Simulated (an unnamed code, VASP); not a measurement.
## Cross-check of Os (Osmium) between VASP and the unnamed code

Aim: how closely do two programs agree when they are given the same cell, functional and k mesh? The cell is taken from a series of runs on this material, whose earlier steps may have relaxed, scaled, displaced or heated it; both programs get it as it stands.

Method: plane waves, with VASP 6.6.1 beside it; PBEsol, in the unnamed code.

## Step 1: Set-up

Symmetry: P6_3/mmc, No. 194, hexagonal system. The conventional cell has a = 2.701 Å, b = 2.701 Å, c = 4.334 Å, α = 90.00°, β = 90.00°, γ = 120.00°. Nearest to Os lie 12 Os at 2.67 to 2.70 Å.

Structure file:

```cif
data_structure
_symmetry_space_group_name_H-M 'P 1'
_symmetry_Int_Tables_number 1
_cell_length_a 2.7006
_cell_length_b 2.7006
_cell_length_c 4.3343
_cell_angle_alpha 90.000
_cell_angle_beta 90.000
_cell_angle_gamma 120.000
_cell_volume 27.38
loop_
_atom_site_label
_atom_site_type_symbol
_atom_site_fract_x
_atom_site_fract_y
_atom_site_fract_z
_atom_site_occupancy
Os1 Os 0.33333 0.66667 0.25000 1
Os2 Os 0.66667 0.33333 0.75000 1
```

## Step 2: VASP: zone-centre phonons, PBEsol

Second derivatives magnify differences that forces hide, and they need a tight electronic threshold.

Lines of VASP's logs that name or quote its potential files are left out.

The input, INCAR:

```
SYSTEM = Os
PREC = Accurate
ENCUT = 600
EDIFF = 1E-08
NELM = 120
ISMEAR = 1
SIGMA = 0.2
LREAL = .FALSE.
ALGO = Normal
GGA = PS
NBANDS = 14
LASPH = .TRUE.
LORBIT = 11
LWAVE = .FALSE.
LCHARG = .FALSE.
ISIF = 2
IBRION = 8
GGA_COMPAT = .FALSE.
KPAR = 2
```

The input, POSCAR:

```
Os
1.0
    2.7006033535      0.0000000000      0.0000000000
   -1.3503016768      2.3387911097      0.0000000000
    0.0000000000      0.0000000000      4.3342949653
Os
2
Direct
    0.3333333333      0.6666666667      0.2500000000
    0.6666666667      0.3333333333      0.7500000000
```

The input, KPOINTS:

```
Automatic mesh
0
Gamma
18 18 12
0 0 0
```

The projector-augmented-wave data sets are Os (PBE family, release 64).

On the command line:

```sh
$ mpirun -np 2 vasp_std
```

Numbers of over 12 decimals in the logs are rounded to 6 here.

The program printed:

```text
[banner, memory and clock lines left out]
running    2 mpi-ranks, on    1 nodes
 distrk:  each k-point on    1 cores,    2 groups
 distr:  one band on    1 cores,    1 groups

 POSCAR found type information on POSCAR Os
 POSCAR found :  1 types and       2 ions
|                                                                             |
|               ----> ADVICE to this user running VASP <----                  |
|                                                                             |
|     You enforced a specific xc type in the INCAR file but a different       |
|     [... a line on the potential file left out ...]
|     I HOPE YOU KNOW WHAT YOU ARE DOING!                                     |
|                                                                             |

 LDA part: xc-table for (Slater+PW92), standard interpolation
 POSCAR, INCAR and KPOINTS ok, starting setup
 FFT: planning ... GRIDC
 FFT: planning ... GRID_SOFT
 FFT: planning ... GRID
 WAVECAR not read
 entering main loop
       N       E                     dE             d eps       ncg     rms          rms(c)
DAV:   1     0.117781356795E+03    0.11778E+03   -0.82093E+03  7252   0.124E+03
DAV:   2    -0.195234657506E+02   -0.13730E+03   -0.12111E+03  7434   0.370E+02
DAV:   3    -0.259038013083E+02   -0.63803E+01   -0.60256E+01  9418   0.697E+01
DAV:   4    -0.259839763785E+02   -0.80175E-01   -0.79573E-01  8028   0.793E+00
DAV:   5    -0.259844219575E+02   -0.44558E-03   -0.44554E-03  9460   0.535E-01    0.253E+01
DAV:   6    -0.248246136570E+02    0.11598E+01   -0.10353E+00  9076   0.894E+00    0.116E+01
DAV:   7    -0.244771679711E+02    0.34745E+00   -0.71865E-01  9180   0.735E+00    0.569E-01
DAV:   8    -0.244707717395E+02    0.63962E-02   -0.70912E-03  7372   0.675E-01    0.358E-01
DAV:   9    -0.244678941475E+02    0.28776E-02   -0.17875E-03  8548   0.469E-01    0.519E-02
DAV:  10    -0.244679167591E+02   -0.22612E-04   -0.66289E-05  9274   0.754E-02    0.923E-03
DAV:  11    -0.244678930847E+02    0.23674E-04   -0.54748E-06  8002   0.263E-02    0.125E-03
DAV:  12    -0.244678925125E+02    0.57213E-06   -0.11889E-07  9226   0.335E-03    0.839E-04
DAV:  13    -0.244678923930E+02    0.11957E-06   -0.24984E-09  5594   0.458E-04    0.272E-04
DAV:  14    -0.244678923559E+02    0.37112E-07   -0.36310E-10  4286   0.168E-04    0.560E-05
DAV:  15    -0.244678923478E+02    0.80889E-08   -0.13053E-10  4034   0.150E-04
   1 F= -.24467892E+02 E0= -.24468123E+02  d E =0.692406E-03
 Linear response reoptimize wavefunctions to high precision
DAV:   1    -0.244678923441E+02    0.36332E-08   -0.14608E-11  4382   0.488E-05
DAV:   2    -0.244678923441E+02    0.10687E-10   -0.26404E-12  3902   0.194E-05
 Linear response DOF=           2
 Linear response progress:
  Degree of freedom:   1/  2
       N       E                     dE             d eps       ncg     rms          rms(c)
RMM:   1    -0.191930085930E+00   -0.19193E+00   -0.11057E-01 53942   0.256E+00
RMM:   2    -0.188484098790E+00    0.34460E-02   -0.16250E-03 42183   0.542E-01    0.150E-01
RMM:   3    -0.187245860339E+00    0.12382E-02   -0.52001E-04 50004   0.161E-01    0.852E-02
RMM:   4    -0.186485651953E+00    0.76021E-03   -0.80166E-04 50612   0.190E-01    0.107E-02
RMM:   5    -0.186540241622E+00   -0.54590E-04   -0.19229E-05 51526   0.313E-02    0.524E-03
RMM:   6    -0.186514003944E+00    0.26238E-04   -0.20191E-06 51826   0.997E-03    0.140E-03
RMM:   7    -0.186510168105E+00    0.38358E-05   -0.72330E-08 53081   0.190E-03    0.876E-04
RMM:   8    -0.186506352162E+00    0.38159E-05   -0.75704E-08 51729   0.137E-03    0.100E-04
RMM:   9    -0.186505892500E+00    0.45966E-06   -0.20020E-08 53615   0.220E-04    0.278E-05
RMM:  10    -0.186505832013E+00    0.60487E-07   -0.19936E-08 53676   0.393E-05    0.547E-06
RMM:  11    -0.186505791604E+00    0.40408E-07   -0.47322E-09 52550   0.107E-05    0.167E-06
RMM:  12    -0.186505807388E+00   -0.15784E-07   -0.20540E-09 45517   0.612E-06    0.263E-07
RMM:  13    -0.186505808338E+00   -0.94930E-09   -0.18806E-09 22036   0.481E-06    0.162E-07
 first order change of Fermi-energy  -0.14974E-04
 force on displaced ion       1 direction 1 :  -9.592   0.001   0.000
 Linear response progress:
  Degree of freedom:   2/  2
       N       E                     dE             d eps       ncg     rms          rms(c)
RMM:   1    -0.247985312076E+00   -0.24799E+00   -0.13941E-01 19055   0.270E+00
RMM:   2    -0.239522260951E+00    0.84631E-02   -0.52537E-03 14105   0.764E-01    0.178E-01
RMM:   3    -0.238992927273E+00    0.52933E-03   -0.86132E-04 17682   0.170E-01    0.100E-01
RMM:   4    -0.239027641984E+00   -0.34715E-04   -0.37711E-04 17773   0.140E-01    0.141E-02
RMM:   5    -0.239088850296E+00   -0.61208E-04    0.35675E-05 18298   0.214E-02    0.787E-03
RMM:   6    -0.239098529280E+00   -0.96790E-05   -0.56460E-06 17838   0.604E-03    0.398E-03
RMM:   7    -0.239109420123E+00   -0.10891E-04    0.33113E-06 17700   0.492E-03    0.443E-04
RMM:   8    -0.239106709022E+00    0.27111E-05   -0.69321E-07 18350   0.102E-03    0.167E-04
RMM:   9    -0.239104732417E+00    0.19766E-05   -0.61909E-08 18152   0.337E-04    0.660E-05
RMM:  10    -0.239104651345E+00    0.81072E-07    0.22150E-07 17203   0.175E-04    0.616E-06
RMM:  11    -0.239104670887E+00   -0.19542E-07   -0.13519E-08 18629   0.443E-05    0.396E-06
RMM:  12    -0.239104672409E+00   -0.15221E-08   -0.16948E-08 17828   0.178E-05    0.724E-07
 first order change of Fermi-energy   0.98527E-04
 force on displaced ion       1 direction 3 :   0.000  -0.000 -17.404
 Linear response finished
```

Parts of OUTCAR (step 2):

```text
ion  position               nearest neighbor table
   1  0.333  0.667  0.250-   2 2.67   2 2.67   2 2.67   2 2.67   2 2.67   2 2.67
   2  0.667  0.333  0.750-   1 2.67   1 2.67   1 2.67   1 2.67   1 2.67   1 2.67

  LATTYP: Found a hexagonal cell.
 ALAT       =     2.7006033535
 C/A-ratio  =     1.6049357858

 Subroutine GETGRP returns: Found 24 space group operations
 (whereof 12 operations were pure point group operations)

The static configuration has the point symmetry D_3d.
 The point group associated with its full space group is D_6h.

 Found    259 irreducible k-points:

   k-points           NKPTS =    259   k-points in BZ     NKDIM =    259   number of bands    NBANDS=     14

   dimension x,y,z NGX =    24 NGY =   24 NGZ =   36
   dimension x,y,z NGXF=    48 NGYF=   48 NGZF=   72

   ENCUT  =  600.0 eV  44.10 Ry    6.64 a.u.   5.39  5.39  8.66*2*pi/ulx,y,z

   NELECT =      16.0000    total number of electrons

 k-points in reciprocal lattice and weights: Automatic mesh
   0.00000000  0.00000000  0.00000000       0.000
   0.05555556  0.00000000  0.00000000       0.002
   0.11111111  0.00000000  0.00000000       0.002
   0.16666667  0.00000000  0.00000000       0.002
   0.22222222  0.00000000  0.00000000       0.002
   0.27777778  0.00000000  0.00000000       0.002
   0.33333333  0.00000000  0.00000000       0.002
   0.38888889  0.00000000  0.00000000       0.002
   0.44444444  0.00000000  0.00000000       0.002
[...]
0.33333333  0.27777778  0.50000000       0.003
   0.33333333  0.33333333  0.50000000       0.001

 average (electrostatic) potential at core
       1 -42.7705       2 -42.7705

  Total        1.7856305      1.7856305      0.1266464     -0.0000000     -0.0000000      0.0000000
  in kB      104.5036568    104.5036568      7.4119550     -0.0000000     -0.0000000      0.0000000
  external PRESSURE =      72.1397562 kB  Pullay stress =       0.0000000 kB

  energy-cutoff  :      600.00
  volume of cell :       27.38
      direct lattice vectors                 reciprocal lattice vectors
     2.700603354  0.000000000  0.000000000     0.370287624  0.213785660  0.000000000
    -1.350301677  2.338791110  0.000000000     0.000000000  0.427571319  0.000000000
     0.000000000  0.000000000  4.334294965     0.000000000  0.000000000  0.230718031

 POSITION                                       TOTAL-FORCE (eV/Angst)
 -----------------------------------------------------------------------------------
     -0.00000      1.55919      1.08357         0.000000     -0.000000      0.000000
      1.35030      0.77960      3.25072        -0.000000      0.000000      0.000000
 -----------------------------------------------------------------------------------
    total drift:                               -0.000000      0.000000     -0.000000

 Eigenvectors and eigenvalues of the dynamical matrix
 ----------------------------------------------------

   1 f  =    6.687745 THz    42.020340 2PiTHz  223.079155 cm-1    27.658278 meV
             X         Y         Z           dx          dy          dz
     -0.000000  1.559194  1.083574     0.000000    0.000000   -0.707107
      1.350302  0.779597  3.250721    -0.000000    0.000000    0.707107

   2 f  =    4.964851 THz    31.195078 2PiTHz  165.609598 cm-1    20.532964 meV
             X         Y         Z           dx          dy          dz
     -0.000000  1.559194  1.083574    -0.378766    0.597107   -0.000000
      1.350302  0.779597  3.250721     0.378766   -0.597107    0.000000

   3 f  =    4.964851 THz    31.195078 2PiTHz  165.609598 cm-1    20.532964 meV
             X         Y         Z           dx          dy          dz
     -0.000000  1.559194  1.083574    -0.597107   -0.378766   -0.000000
      1.350302  0.779597  3.250721     0.597107    0.378766    0.000000

   4 f  =    0.000000 THz     0.000001 2PiTHz    0.000003 cm-1     0.000000 meV
             X         Y         Z           dx          dy          dz
     -0.000000  1.559194  1.083574    -0.699896    0.100727    0.000000
      1.350302  0.779597  3.250721    -0.699896    0.100727    0.000000

   5 f  =    0.000000 THz     0.000000 2PiTHz    0.000001 cm-1     0.000000 meV
             X         Y         Z           dx          dy          dz
     -0.000000  1.559194  1.083574     0.100727    0.699896    0.000000
      1.350302  0.779597  3.250721     0.100727    0.699896    0.000000

   6 f/i=    0.000000 THz     0.000000 2PiTHz    0.000001 cm-1     0.000000 meV
             X         Y         Z           dx          dy          dz
     -0.000000  1.559194  1.083574    -0.000000   -0.000000    0.707107
      1.350302  0.779597  3.250721     0.000000    0.000000    0.707107

 ELASTIC MODULI CONTR FROM IONIC RELAXATION (kBar)
 Direction    XX          YY          ZZ          XY          YZ          ZX
 --------------------------------------------------------------------------------
 XX         -54.5523     54.5523      0.0000      0.0000      0.0000      0.0000
 YY          54.5523    -54.5523     -0.0000      0.0000      0.0000      0.0000
 ZZ           0.0000     -0.0000     -0.0000     -0.0000      0.0000      0.0000
 XY           0.0000      0.0000     -0.0000    -54.5523      0.0000      0.0000
 YZ           0.0000      0.0000      0.0000      0.0000     -0.0000     -0.0000
 ZX           0.0000      0.0000      0.0000      0.0000     -0.0000     -0.0000
 --------------------------------------------------------------------------------
```

## Step 3: unnamed code: zone-centre phonons, PBEsol

The unnamed code runs on its PAW soft_1 files.

The same cell, functional, mesh and smearing now go to the unnamed code, which takes its cutoff from its data sets.

The input, input.yaml:

```yaml
crystal:
  lattice:
    - [2.7006033535, 0.0, 0.0]
    - [-1.3503016768, 2.3387911097, 0.0]
    - [0.0, 0.0, 4.3342949653]
  atoms:
    - { symbol: Os, position: [0.3333333333, 0.6666666667, 0.25] }
    - { symbol: Os, position: [0.6666666667, 0.3333333333, 0.75] }
kpoints:
  mp_grid: { grid: [18, 18, 12] }
hamiltonian:
  xc: pbesol
  pseudopotentials: { kind: paw, paw: { folder: soft_1 }, xc_functional: pbe }
scf:
  occupations: { method: methfessel_paxton, width: 0.2 }
output:
  eigenvalues: true
phonons:
  method: dfpt
```

On the command line:

```sh
$ dft run input.yaml --threads 4 --pin off --max-ram 10240MiB --backend cpu --events-out ev --progress --plain --runs-dir out
```

The program printed:

```text
zone centre: on kpoints.mp_grid the ground state, and the responses unless they are solved on pairs of k-points, stand on 637 of the mesh's 3888 k-points, reduced under 4 symmetry operations, with k and −k counted as one. Each operation leaves every solved displacement unchanged or reverses it
Engine: dft, aarch64-unknown-linux-gnu
Pseudopotentials: kind: paw
Pseudopotential: Os, paw, valence charge 16, recommended cutoff 420 eV (normal), soft_1/Os.paw
Functional definition: PBEsol
  exchange = pbesol_x
  correlation = pbesol_c
Crystal: 2 atoms, lattice volume = 27.376 Å³
Basis set: ecut = 420 eV, 549 PW (Γ), exchange–correlation on 40×40×60 points (8 copies of the dense FFT grid, shifted against one another)
Bands: 20, of which v1, the nominal top of the filled ones, is band 16 counted from 1 (15 counted from 0)
Symmetry: 24 space group operations
k-points: 637 of 3888 (irreducible under 4 space group operations, time reversal used)
Non-local potential: Os, projectors of the file, l = 0: 3, l = 1: 2, l = 2: 2, l = 3: 1
PAW form: soft (Blöchl's): semilocal exchange-correlation on the pseudo side does not see the compensation charge
PAW frozen core: Os, regenerated for the run's functional, and the local potential with it (the file was generated under x = pbe(κ = 0.804, μ = 0.219515), c = pbe(β = 0.066725))
PAW one-centre angular grid: Os, 590 points (default); XC on 64 Gauss nodes
Initial density: superposition of atomic densities (chi_scale 0.1, normalization cell)
Initial wavefunctions: pseudopotential atomic-orbital guess
Functional: x = pbesol(κ = 0.804, μ = 0.123457), c = pbesol(β = 0.046)
SCF iter   1: F=—  HF=-22504.992020 eV  |F-HF|=—  |Δ(HF+E_count)|=         —  Δρ=6.35e-2  dr2=9.26e-1  ethr=3.10e-3  ⟨swp⟩=5.0  Hψ=116553  notcnv=0  defer=41
automatic band count: the SCF goes on with 24 bands, as 20 were too few: they end inside the smearing window of the response
preconditioner: auto → none  [metal: Δε(μ)=0.001 eV  Ē_g=12.350 eV  σ=0.200 eV  W_gap=0.01  n_scr=8 (ndim 8)  ℏωp=28.4 eV  f_vac=0.000  D(μ)=1.14/eV (n_scr^D=8)  sad-step TF]
SCF iter   2: F=—  HF=-22504.752533 eV  |F-HF|=—  |Δ(HF+E_count)|=   2.39e-1  S|Δr|=    0.00e0  Δρ=3.75e-2  dr2=3.14e-1  ethr=2.89e-3  ⟨swp⟩=2.0  Hψ=23062  notcnv=0  defer=636
SCF iter   3: F=—  HF=-22504.640548 eV  |F-HF|=—  |Δ(HF+E_count)|=   1.12e-1  S|Δr|=    0.00e0  Δρ=1.70e-3  dr2=3.61e-4  ethr=9.81e-4  ⟨swp⟩=2.0  Hψ=21733  notcnv=0  defer=636
SCF iter   4: F=—  HF=-22504.640282 eV  |F-HF|=—  |Δ(HF+E_count)|=   2.66e-4  S|Δr|=    0.00e0  Δρ=1.94e-4  dr2=4.09e-6  ethr=1.13e-6  ⟨swp⟩=2.2  Hψ=23716  notcnv=0  defer=877
SCF iter   5: F=—  HF=-22504.640282 eV  |F-HF|=—  |Δ(HF+E_count)|=   3.42e-8  S|Δr|=    0.00e0  Δρ=4.26e-5  dr2=3.33e-7  ethr=1.28e-8  ⟨swp⟩=2.4  Hψ=23955  notcnv=0  defer=877
SCF iter   6: F=—  HF=-22504.640287 eV  |F-HF|=—  |Δ(HF+E_count)|=   5.45e-6  S|Δr|=    0.00e0  Δρ=6.87e-6  dr2=8.13e-9  ethr=1.04e-9  ⟨swp⟩=2.4  Hψ=21288  notcnv=0  defer=1000
SCF iter   7: F=—  HF=-22504.640287 eV  |F-HF|=—  |Δ(HF+E_count)|=   1.98e-9  S|Δr|=    0.00e0  Δρ=1.13e-6  dr2=8.86e-11  ethr=2.54e-11  ⟨swp⟩=2.8  Hψ=23833  notcnv=0  defer=1004
SCF iter   8: F=-22504.640287 eV  HF=-22504.640287 eV  |F-HF|=0.00e0  |Δ(HF+E_count)|=  9.82e-11  S|Δr|=    0.00e0  Δρ=1.34e-7  dr2=3.25e-12  ethr=1.00e-12  ⟨swp⟩=9.9  Hψ=69779  notcnv=0
SCF 1 converged in 8 iterations: F = -22504.640287 eV  dr2 = 3.25e-12
  greatest PAW one-centre occupation: 1.000 electrons in one spin orbital (limit 2), on the Os atom at site 1 (counted from 0), in its partial waves of l = 0
DFPT response loops at Γ: preconditioner auto → Kerker (q_TF=auto, 2.800 Å⁻¹) (partly filled bands, converged f_vac=0.000); β = 1.00, the filter's whole step (`scf.mixing.beta` (0.50) is not read by the response loops under this deck's `scf.mixing.preconditioner`; to damp them name `kerker` or `kerker_dos`, under which they read `scf.mixing.beta`, and type it under 1.00, their step now; both keys bind the ground state too); Broyden in place of MSR1
SCF converged after 8 iterations
Stability not checked: this state was not tested for a lower state beside it, because cold or Methfessel-Paxton smearing, or corrected tetrahedra, fill the levels in a way that the test cannot read (fill_not_monotonic; see scf.lower_state_search)
Free energy (F): -22504.640287 eV
Harris-Foulkes:  -22504.640287 eV  (|F-HF|=0.00e0)
Internal energy: -22504.640940 eV  (E = F + TS)
E sigma→0 (E₀):  -22504.640450 eV
Entropy (-TS):   0.000653 eV (0.327 meV/atom)
Fermi energy:    26.516417 eV
--- Per-component energies (eV) ---
  E_band       = -115.951678
  E_kinetic    = 986.789102
  E_local      = -1783.765371  (includes V_loc(G=0)·N_el)
  E_nonlocal   = 398.407449
  E_hartree    = 640.225348
  E_xc         = -466.402149
  E_vxc        = -493.562191  (∫ρ·V_xc dr)
  E_paw        = -17829.853477  (= ΣΔE_a)
  E_vpaw       = -504.272321  (= ΣTr[D̂ρ^β])
  E_aug_tail   = 0.000872  (compensation charges beyond the density's cutoff)
  E_ewald      = -4450.538708
  E_core_change = 0.495995  (= ΣΔE_core)
  E_smearing   = 0.000653  (= −TS)
  E_closure    = -0.000000  (closes the sum)
  Σ components = -22504.640287   (vs F -22504.640287, Δ=0.00e0)
--- Band table (eV; the first three rows and the last of 637) ---
  k-point 0: bands = [... 12 lower, 23.4318, 24.2044, 24.2044, 25.0575, 25.0575, 26.3435, 28.2836, 28.2836, ... 4 higher]
  k-point 1: bands = [... 12 lower, 23.3826, 24.1499, 24.1499, 25.1839, 25.1839, 26.0554, 28.2930, 28.2930, ... 4 higher]
  k-point 2: bands = [... 12 lower, 23.2453, 24.0018, 24.0018, 25.3332, 25.5136, 25.5136, 28.2999, 28.2999, ... 4 higher]
  k-point 636: bands = [... 12 lower, 22.9930, 22.9930, 24.8227, 24.8227, 28.8993, 28.8993, 31.5796, 31.5796, ... 4 higher]
--- Phonons (Γ-DFPT): 2 representative perturbations + reference, on 637 of 3888 k-points (Σ response iterations 4) ---
  k mesh reduced under 4 symmetry operations, with k and −k counted as one. Each operation leaves every solved displacement unchanged or reverses it
  ASR residual: 1.139e-4 → 0.000e0 eV/Å²; symmetrization residual: 7.934e-10 eV/Å²
  ASR residual per site (eV/Å²): 1.14e-4 1.14e-4
  Γ frequencies (cm⁻¹): 0.00 0.00 0.00 165.62 165.62 223.06
  non-analytic LO–TO correction: not included (Born effective charges unavailable; polar crystals: no LO–TO splitting at Γ)
```

Run time: 19 s. Hardware: 4 threads of Arm Neoverse V2, shared host; peak memory 1.2 GiB.

## Step 4: Side by side

Known differences besides the potentials themselves: the data sets hold 32 valence electrons in the unnamed code (on its PAW soft_1 files) and 16 in VASP; the cutoff is 420 eV in the unnamed code and 600 eV in VASP; the unnamed code makes its cores anew for this functional, VASP keeps those of its PBE data sets. Total energies have different zeros and are not compared.

Both answers:

```
                  quantity  unnamed  VASP  difference
optical mode 1 to 2 (cm⁻¹)   165.6  165.6     +0.01 %
     optical mode 3 (cm⁻¹)   223.1  223.1     -0.01 %
```

Modes are paired by rising frequency, not by their patterns, so a pair may set unlike modes beside each other; they are those without the splitting of longitudinal modes.

## Step 5: Results

* r.m.s. difference of the optical zone-centre modes, each program's sorted by frequency (zone-centre phonons, PBEsol): 0.014 cm⁻¹

**Reading.** The r.m.s. difference of the optical zone-centre modes, each program's sorted by frequency is 0.014 cm⁻¹ (zone-centre phonons, PBEsol). The data sets hold unlike numbers of valence electrons (32 in the unnamed code and 16 in VASP), so part of the differences may come from the potentials. Such differences can come from data sets, numerical settings and the points named under the comparisons, not from the functional's error against experiment.

[Lines on the potential files, build, host, timing and source positions are cut from VASP's logs without a mark.]

[Logs are printed without paths, hosts, clocks, repeated set-up lines and the standing remarks that a program may print on its own settings, such as how far it seeks lower states.]

[Hosts, paths, dates, database ids (printed as entryN), source tags and the programs' standing remarks are cut or masked in the printed files.]

[VASP runs that did not converge can be left out without a line of their own.]
